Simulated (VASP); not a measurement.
Wanted: the native input for a VASP 6.6.1 run.

```
Task                   : single point
Functional             : PBEsol
Potentials or basis    : VASP PAW PBE potentials, release 64 (Li_sv, Mg)
Cutoff                 : 520 eV
k mesh                 : 16 × 16 × 10
Occupations            : gaussian, width 0.15 eV
Spin                   : no spin polarisation
Dipole correction      : no
Further INCAR settings : ALGO = Fast; EDIFF = 1e-07; NBANDS = 10
```

The structure of LiMg lies in POSCAR:

```
LiMg
1.0
    1.6728795570     -2.3880900547      0.0000000000
    1.6728795570      2.3880900547      0.0000000000
    0.0000000000      0.0000000000      4.7417607070
Li Mg
1 1
Direct
    0.0000000000      0.0000000000      0.0000000000
    0.5000000000      0.5000000000      0.5000000000
```

This cell differs from its parent crystal: strain -0.030 along x and y, -0.030 along z.

The input as run:

INCAR

```
SYSTEM = LiMg
PREC     = Accurate       ! precision mode
ENCUT    = 520            ! plane-wave cutoff, eV
EDIFF    = 1E-7           ! SCF threshold, eV
ISMEAR   = 0              ! smearing method
SIGMA    = 0.15           ! smearing width, eV
LREAL    = .False.        ! projectors in reciprocal space
LASPH    = .True.         ! aspherical terms in the spheres
NELM     = 100            ! most SCF steps
ALGO     = Fast           ! electronic algorithm
ISIF     = 2              ! what is computed and relaxed
LWAVE    = .False.        ! write WAVECAR
LCHARG   = .False.        ! write CHGCAR
GGA      = PS             ! functional
NBANDS   = 10             ! bands
```

KPOINTS

```
Automatic mesh
0
Gamma
  16 16 10
  0 0 0
```

Potentials or basis: VASP PAW PBE potentials, release 64 (Li_sv, Mg).

The run is started by

```console
$ cat potpaw_PBE.64/Li_sv/POTCAR potpaw_PBE.64/Mg/POTCAR > POTCAR
$ mpirun -np 1 vasp_std > vasp.out
```

Wall time 68 s on 1 thread of Intel(R) Xeon(R) 6975P-C (Granite Rapids), with other jobs on the host, peak memory 0.29 GiB.
